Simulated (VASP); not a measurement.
# NbRu3: single point with r2SCAN

NbRu3:

```
CELL_PARAMETERS angstrom
3.80976 0.00000 0.00000
0.00000 3.80976 0.00000
0.00000 0.00000 3.80976
ATOMIC_POSITIONS crystal
Nb 0.00000 0.00000 0.00000
Ru 0.00000 0.50000 0.50000
Ru 0.50000 0.00000 0.50000
Ru 0.50000 0.50000 0.00000
```

| Property | Result |
| --- | --- |
| Program | VASP 6.6.1 |
| Task | single point |
| Functional | r2SCAN |
| Potentials or basis | VASP PAW PBE potentials, release 64 (Nb_sv, Ru_pv) |
| Cutoff | 520 eV |
| k mesh | 6 × 6 × 6 |
| Occupations | fermi-dirac, width 0.1 eV |
| Spin | no spin polarisation |

```
Pressure               : 16.8 GPa
Band gap on the k mesh : zero (an odd number of electrons rules out a gap without spin polarisation)
```

Levels at points of the mesh, in eV from the Fermi level:
```tsv
k point	band 23	band 24	band 25	band 26	band 27	band 28	band 29	band 30	band 31	band 32
(0.00, 0.00, 0.00)	-2.07	0.50	0.50	2.02	2.58	2.58	2.58	4.07	4.07	4.37
(0.50, 0.00, 0.00)	-2.93	-1.19	-0.85	-0.53	-0.53	-0.41	0.95	1.19	1.19	2.11
(0.50, 0.50, 0.00)	-2.95	-2.93	-1.99	-1.12	-1.10	-1.10	-0.26	-0.03	1.78	1.83
(0.50, 0.50, 0.50)	-2.16	-1.72	-1.72	1.08	1.75	1.75	1.75	2.06	2.06	2.06
```

Run time: 86 s on 1 thread of AMD EPYC 9R45 96-Core Processor (Zen 5), with other jobs on the host, peak memory 0.15 GiB.

Caveat: the pressure is far from zero, so the cell isn’t at rest at this level; the potentials were made for another functional, which shifts forces and pressure.
